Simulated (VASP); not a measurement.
# BW2 (I4/mcm) in VASP: single point with PBEsol

Aim: the single point of BW2 with PBEsol.

Program: VASP 6.6.1. These are calculated values, not measurements. Logs are shortened: lines on timing, memory, paths and dates and some standing lists are left out, and cuts for length are marked.

### Step 1. The cell of the first run

It takes space group I4/mcm (No. 140, tetragonal). The conventional cell has a = 5.537 Å, b = 5.537 Å, c = 4.751 Å, α = 90.00°, β = 90.00°, γ = 90.00°. Within 3.1 Å of B (site symmetry 422) lie 8 W at 2.37 Å and 2 B at 2.38 Å. W (site symmetry m2m) has 4 B at 2.37 Å and 11 W at 2.66 to 3.03 Å within 3.1 Å.

### Step 2. Single point, PBEsol

File INCAR:

```
SYSTEM = BW2
PREC = Accurate
ENCUT = 500
EDIFF = 1E-6
ISMEAR = 0
SIGMA = 0.1
LREAL = .False.
LASPH = .True.
NELM = 120
ALGO = Normal
ISIF = 2
LWAVE = .False.
LCHARG = .False.
GGA = PS
NBANDS = 40
GGA_COMPAT = .False.
```

File KPOINTS:

```
Automatic mesh
0
Gamma
  4 4 4
  0 0 0
```

File POSCAR:

```
BW2
1.0
   -2.7682887560      2.7682887560      2.3755039113
    2.7682887560     -2.7682887560      2.3755039113
    2.7682887560      2.7682887560     -2.3755039113
B W
2 4
Direct
    0.2500000000      0.2500000000      0.0000000000
    0.7500000000      0.7500000000      0.0000000000
    0.6699217228      0.8300782772      0.5000000000
    0.8300782772      0.3300782772      0.1601565543
    0.3300782772      0.1699217228      0.5000000000
    0.1699217228      0.6699217228      0.8398434457
```

Potentials or basis: VASP PAW PBE potentials, release 64 (B, W_sv).

On the command line:

```bash
> cat potpaw_PBE.64/B/POTCAR potpaw_PBE.64/W_sv/POTCAR > POTCAR
> mpirun -np 1 vasp_std > vasp.out
```

OUTCAR:

```text
SYSTEM = BW2
   PREC = Accurate
   ENCUT = 500
   EDIFF = 1E-6
   ISMEAR = 0
   LREAL = .False.
   LASPH = .True.
   NELM = 120
   ISIF = 2
   GGA = PS

 ion  position               nearest neighbor table
   1  0.250  0.250  0.000-   4 2.37   6 2.37   5 2.37   3 2.37   5 2.37   3 2.37   6 2.37   4 2.37

   2  0.750  0.750  0.000-   4 2.37   6 2.37   5 2.37   3 2.37   3 2.37   5 2.37   4 2.37   6 2.37

   3  0.670  0.830  0.500-   1 2.37   2 2.37   2 2.37   1 2.37   5 2.66   5 2.69   5 2.69   4 2.91
                             6 2.91   4 2.91   6 2.91   6 3.03   4 3.03   4 3.03   6 3.03
   4  0.830  0.330  0.160-   1 2.37   2 2.37   2 2.37   1 2.37   6 2.66   6 2.69   6 2.69   5 2.91
                             3 2.91   3 2.91   5 2.91   5 3.03   3 3.03   3 3.03   5 3.03
   5  0.330  0.170  0.500-   2 2.37   1 2.37   1 2.37   2 2.37   3 2.66   3 2.69   3 2.69   4 2.91
                             6 2.91   4 2.91   6 2.91   6 3.03   4 3.03   6 3.03   4 3.03
   6  0.170  0.670  0.840-   1 2.37   2 2.37   2 2.37   1 2.37   4 2.66   4 2.69   4 2.69   3 2.91
                             5 2.91   5 2.91   3 2.91   3 3.03   5 3.03   5 3.03   3 3.03

  LATTYP: Found a body centered tetragonal cell.
 ALAT       =     5.5365775120
 C/A-ratio  =     0.8581127623

  Lattice vectors:

 A1 = (  -2.7682887560,   2.7682887560,   2.3755039113)
 A2 = (   2.7682887560,  -2.7682887560,   2.3755039113)
 A3 = (   2.7682887560,   2.7682887560,  -2.3755039113)

Analysis of symmetry for initial positions (statically):
=====================================================================
 Subroutine PRICEL returns:
 Original cell was already a primitive cell.

 Routine SETGRP: Setting up the symmetry group for a
 body centered tetragonal supercell.

 Subroutine GETGRP returns: Found 16 space group operations
 (whereof  8 operations were pure point group operations)
 out of a pool of 16 trial point group operations.

The static configuration has the point symmetry C_4h.
 The point group associated with its full space group is D_4h.

Analysis of symmetry for dynamics (positions and initial velocities):
=====================================================================
 Subroutine PRICEL returns:
 Original cell was already a primitive cell.

 Routine SETGRP: Setting up the symmetry group for a
 body centered tetragonal supercell.

 Subroutine GETGRP returns: Found 16 space group operations
 (whereof  8 operations were pure point group operations)
 out of a pool of 16 trial point group operations.

The dynamic configuration has the point symmetry C_4h.
 The point group associated with its full space group is D_4h.

 Subroutine INISYM returns: Found 16 space group operations
 (whereof  8 operations are pure point group operations),
 and found     1 'primitive' translations

----------------------------------------------------------------------------------------

                                     Primitive cell

  volume of cell :      72.8180

  direct lattice vectors                    reciprocal lattice vectors
    -2.768288756  2.768288756  2.375503911     0.000000000  0.180616996  0.210481657
     2.768288756 -2.768288756  2.375503911     0.180616996  0.000000000  0.210481657
     2.768288756  2.768288756 -2.375503911     0.180616996  0.180616996  0.000000000

  length of vectors
     4.579286419  4.579286419  4.579286419     0.277353614  0.277353614  0.255431006

  position of ions in fractional coordinates (direct lattice)
     0.250000000  0.250000000  0.000000000
     0.750000000  0.750000000  0.000000000
     0.669921723  0.830078277  0.500000000
     0.830078277  0.330078277  0.160156554
     0.330078277  0.169921723  0.500000000
     0.169921723  0.669921723  0.839843446

  ion indices of the primitive-cell ions
   primitive index   ion index
                 1           1
                 2           2
                 3           3
                 4           4
                 5           5
                 6           6

----------------------------------------------------------------------------------------

 KPOINTS: Automatic mesh

Automatic generation of k-mesh.
 Grid dimensions read from file:
 generate k-points for:    4    4    4

 Generating k-lattice:

  Cartesian coordinates                     Fractional coordinates (reciprocal lattice)
     0.000000000  0.045154249  0.052620414     0.250000000  0.000000000  0.000000000
     0.045154249  0.000000000  0.052620414     0.000000000  0.250000000  0.000000000
     0.045154249  0.045154249  0.000000000     0.000000000  0.000000000  0.250000000

  Length of vectors
     0.069338404  0.069338404  0.063857751

  Shift w.r.t. Gamma in fractional coordinates (k-lattice)
     0.000000000  0.000000000  0.000000000

 Subroutine IBZKPT returns following result:
 ===========================================

 Found     13 irreducible k-points:

 Following reciprocal coordinates:
            Coordinates               Weight
  0.000000  0.000000  0.000000      1.000000
  0.250000 -0.000000  0.000000      8.000000
  0.500000 -0.000000  0.000000      4.000000
  0.250000  0.250000  0.000000      8.000000
  0.500000  0.250000  0.000000     16.000000
 -0.250000  0.250000  0.000000      4.000000
  0.500000  0.500000  0.000000      2.000000
  0.250000  0.250000  0.250000      2.000000
 -0.250000  0.250000  0.250000      4.000000
  0.500000  0.500000  0.250000      4.000000
 -0.250000  0.500000  0.250000      8.000000
 -0.250000 -0.250000  0.250000      2.000000
  0.500000  0.500000  0.500000      1.000000
   k-points           NKPTS =     13   k-points in BZ     NKDIM =     13   number of bands    NBANDS=     40
   number of dos      NEDOS =    301   number of ions     NIONS =      6
   total plane-waves  NPLWV =  46656
   dimension x,y,z NGX =    36 NGY =   36 NGZ =   36
   dimension x,y,z NGXF=    72 NGYF=   72 NGZF=   72
   ions per type =               2   4
   NGX,Y,Z   is equivalent  to a cutoff of  13.07, 13.07, 13.07 a.u.
   NGXF,Y,Z  is equivalent  to a cutoff of  26.14, 26.14, 26.14 a.u.
 SYSTEM =  BW2
   PREC   = accura    normal or accurate (medium, high low for compatibility)
   ISTART =      0    job   : 0-new  1-cont  2-samecut
   ICHARG =      2    charge: 1-file 2-atom 10-const
   ISPIN  =      1    spin polarized calculation?
   LNONCOLLINEAR =      F non collinear calculations
   LSORBIT =      F    spin-orbit coupling
   LASPH  =      T    aspherical Exc in radial PAW
   ENCUT  =  500.0 eV  36.75 Ry    6.06 a.u.   8.35  8.35  8.35*2*pi/ulx,y,z
   NELM   =    120;   NELMIN=  2; NELMDL= -5     # of ELM steps
   EDIFF  = 0.1E-05   stopping-criterion for ELM
   LREAL  =      F    real-space projection
   EDIFFG = 0.1E-04   stopping-criterion for IOM
   NSW    =      0    number of steps for IOM
   IBRION =     -1    ionic relax: 0-MD 1-quasi-New 2-CG
   NFREE  =      0    steps in history (QN), initial steepest desc. (CG)
   ISIF   =      2    stress and relaxation
   ISYM   =      2    0-nonsym 1-usesym 2-fastsym
   POTIM  = 0.5000    time-step for ionic-motion
   TEBEG  =    0.0;   TEEND  =   0.0 temperature during run
   PSTRESS=    0.0 pullay stress
   NELECT =      62.0000    total number of electrons
   NUPDOWN=      -1.0000    fix difference up-down
   EMIN   =  10.00;   EMAX   =-10.00  energy-range for DOS
   EFERMI =   0.00;   METHOD = LEGACY
   ISMEAR =     0;   SIGMA  =   0.10  broadening in eV -4-tet -1-fermi 0-gaus
   EFERMI_NEDOS =   21; number of points for ismear=-14 and -15
   IALGO  =     38    algorithm
   IMIX   =      4    mixing-type and parameters
     AMIX     =   0.40;   BMIX     =  1.00
     AMIX_MAG =   1.60;   BMIX_MAG =  1.00
  volume/ion in A,a.u.               =      12.14        81.90
  Fermi-wavevector in a.u.,A,eV,Ry     =   1.551646  2.932185 32.757445  2.407604
  Thomas-Fermi vector in A             =   2.656135
   LORBIT       =      0    0 simple, 1 ext, 2 COOP (PROOUT), +10 PAW based schemes
   GGA     = PS    functional components
   LHFCALC =     F    Hartree Fock is set to
   AEXX    =    0.0000 exact exchange contribution
   IVDW    =     0    specifies the selected vdW correction
   LEPSILON=     F    determine dielectric tensor
   LRPA    =     F    only Hartree local field effects (RPA)
 non-spin polarized calculation
 Gauss-broadening in eV      SIGMA  =   0.10
  energy-cutoff  :      500.00
  volume of cell :       72.82
 maximum number of plane-waves:      1865
 NGX is ok and might be reduce to    36
   NGX = 17   NGY = 17   NGZ = 17

 number of electron      62.0000001 magnetization

 Free energy of the ion-electron system (eV)
  ---------------------------------------------------
  ext. energy  EPLUGINS =         0.00000000
  ---------------------------------------------------
  free energy    TOTEN  =       -71.08973160 eV

  energy without entropy =      -71.06711121  energy(sigma->0) =      -71.07842141

 E-fermi :  11.4963     XC(G=0): -13.8270

 val. band max:       11.4927888305   @ k =   0.5000   0.5000   0.5000
 cond. band min:      11.5064124630   @ k =   0.5000   0.2500   0.0000
 fundamental gap:      0.0136236326
 Fermi energy:        11.4962902744

 k-point     1 :       0.0000    0.0000    0.0000
  band No.  band energies     occupation
      1     -62.6276      2.00000
      2     -62.5377      2.00000
      3     -62.4639      2.00000
      4     -62.4639      2.00000
      5     -27.2216      2.00000
      6     -27.1845      2.00000
[... 32 lines left out ...]
     39      17.1818      0.00000
     40      17.3324      0.00000

 k-point     2 :       0.2500   -0.0000    0.0000
  band No.  band energies     occupation
      1     -62.6027      2.00000
      2     -62.5334      2.00000
      3     -62.4816      2.00000
      4     -62.4760      2.00000
      5     -27.3088      2.00000
      6     -27.2810      2.00000
[... 462 lines left out ...]
     39      15.5334      0.00000
     40      15.7646      0.00000

 k-point    13 :       0.5000    0.5000    0.5000
  band No.  band energies     occupation
      1     -62.5408      2.00000
      2     -62.5408      2.00000
      3     -62.5184      2.00000
      4     -62.4939      2.00000
      5     -27.4988      2.00000
      6     -27.2824      2.00000
[... 32 lines left out ...]
     39      15.1920      0.00000
     40      15.1920      0.00000

------------------------ aborting loop because EDIFF is reached ----------------------------------------

  FORCE on cell =-STRESS in cart. coord.  units (eV):
  Direction    XX          YY          ZZ          XY          YZ          ZX
  --------------------------------------------------------------------------------------
  -------------------------------------------------------------------------------------
  Total        0.6463695      0.6463695     -0.4674633      0.0000000      0.0000000      0.0000000
  in kB       14.2217461     14.2217461    -10.2853615      0.0000000      0.0000000      0.0000000
  external PRESSURE =       6.0527102 kB  Pullay stress =       0.0000000 kB

 VOLUME and BASIS-vectors are now :
 -----------------------------------------------------------------------------
  energy-cutoff  :      500.00
  volume of cell :       72.82
      direct lattice vectors                 reciprocal lattice vectors
    -2.768288756  2.768288756  2.375503911     0.000000000  0.180616996  0.210481657
     2.768288756 -2.768288756  2.375503911     0.180616996  0.000000000  0.210481657
     2.768288756  2.768288756 -2.375503911     0.180616996  0.180616996  0.000000000

 POSITION                                       TOTAL-FORCE (eV/Angst)
 -----------------------------------------------------------------------------------
      0.00000      0.00000      1.18775        -0.000000     -0.000000     -0.000000
      0.00000      0.00000      3.56326        -0.000000     -0.000000     -0.000000
      1.82750      0.94078      2.37550        -0.099103      0.099103     -0.000000
     -0.94078      1.82750      2.37550        -0.099103     -0.099103      0.000000
      0.94078      1.82750      0.00000         0.099103     -0.099103     -0.000000
      3.70907      0.94078     -0.00000         0.099103      0.099103      0.000000
 -----------------------------------------------------------------------------------
    total drift:                                0.000000     -0.000000      0.000000

  FREE ENERGIE OF THE ION-ELECTRON SYSTEM (eV)
  ---------------------------------------------------
  free  energy   TOTEN  =       -71.0897315985 eV

  energy  without entropy=      -71.0671112116  energy(sigma->0) =      -71.07842141
```

It took 61 s on 1 thread of Intel Xeon 8259CL, shared host; peak memory 0.21 GiB.

What came out:

- Free energy: -71.0897 eV
- Pressure: 0.6 GPa
- Largest force: 0.140 eV/Å
- Band gap on the k mesh: zero (bands 31 and 32 overlap by 0.72 eV)

Forces in eV/Å, atoms in the order of the input:
```
B    0.000  0.000  0.000
B    0.000  0.000  0.000
W   -0.099  0.099  0.000
W   -0.099 -0.099  0.000
W    0.099 -0.099  0.000
W    0.099  0.099  0.000
```

Levels at points of the mesh, in eV from the Fermi level:
```tsv
k point	band 28	band 29	band 30	band 31	band 32	band 33	band 34	band 35
(0.00, 0.00, 0.00)	-2.76	-1.59	-1.17	0.01	0.82	0.82	1.42	2.44
(0.50, 0.00, 0.00)	-2.93	-1.73	-1.73	0.29	0.29	1.97	1.97	2.56
(0.50, 0.50, 0.00)	-2.24	-1.29	-0.59	-0.49	0.33	0.39	0.67	2.82
(0.50, 0.50, 0.50)	-1.92	-1.92	-1.86	-1.11	0.00	0.00	0.24	1.34
```

Caveat: the k points lie up to 0.44 Å⁻¹ apart, too coarse for converged energies and pressures of a metal; the PAW data sets were made with another functional, which shifts forces and pressure a little; spin-orbit coupling is left out, which moves the levels of the heavy elements.
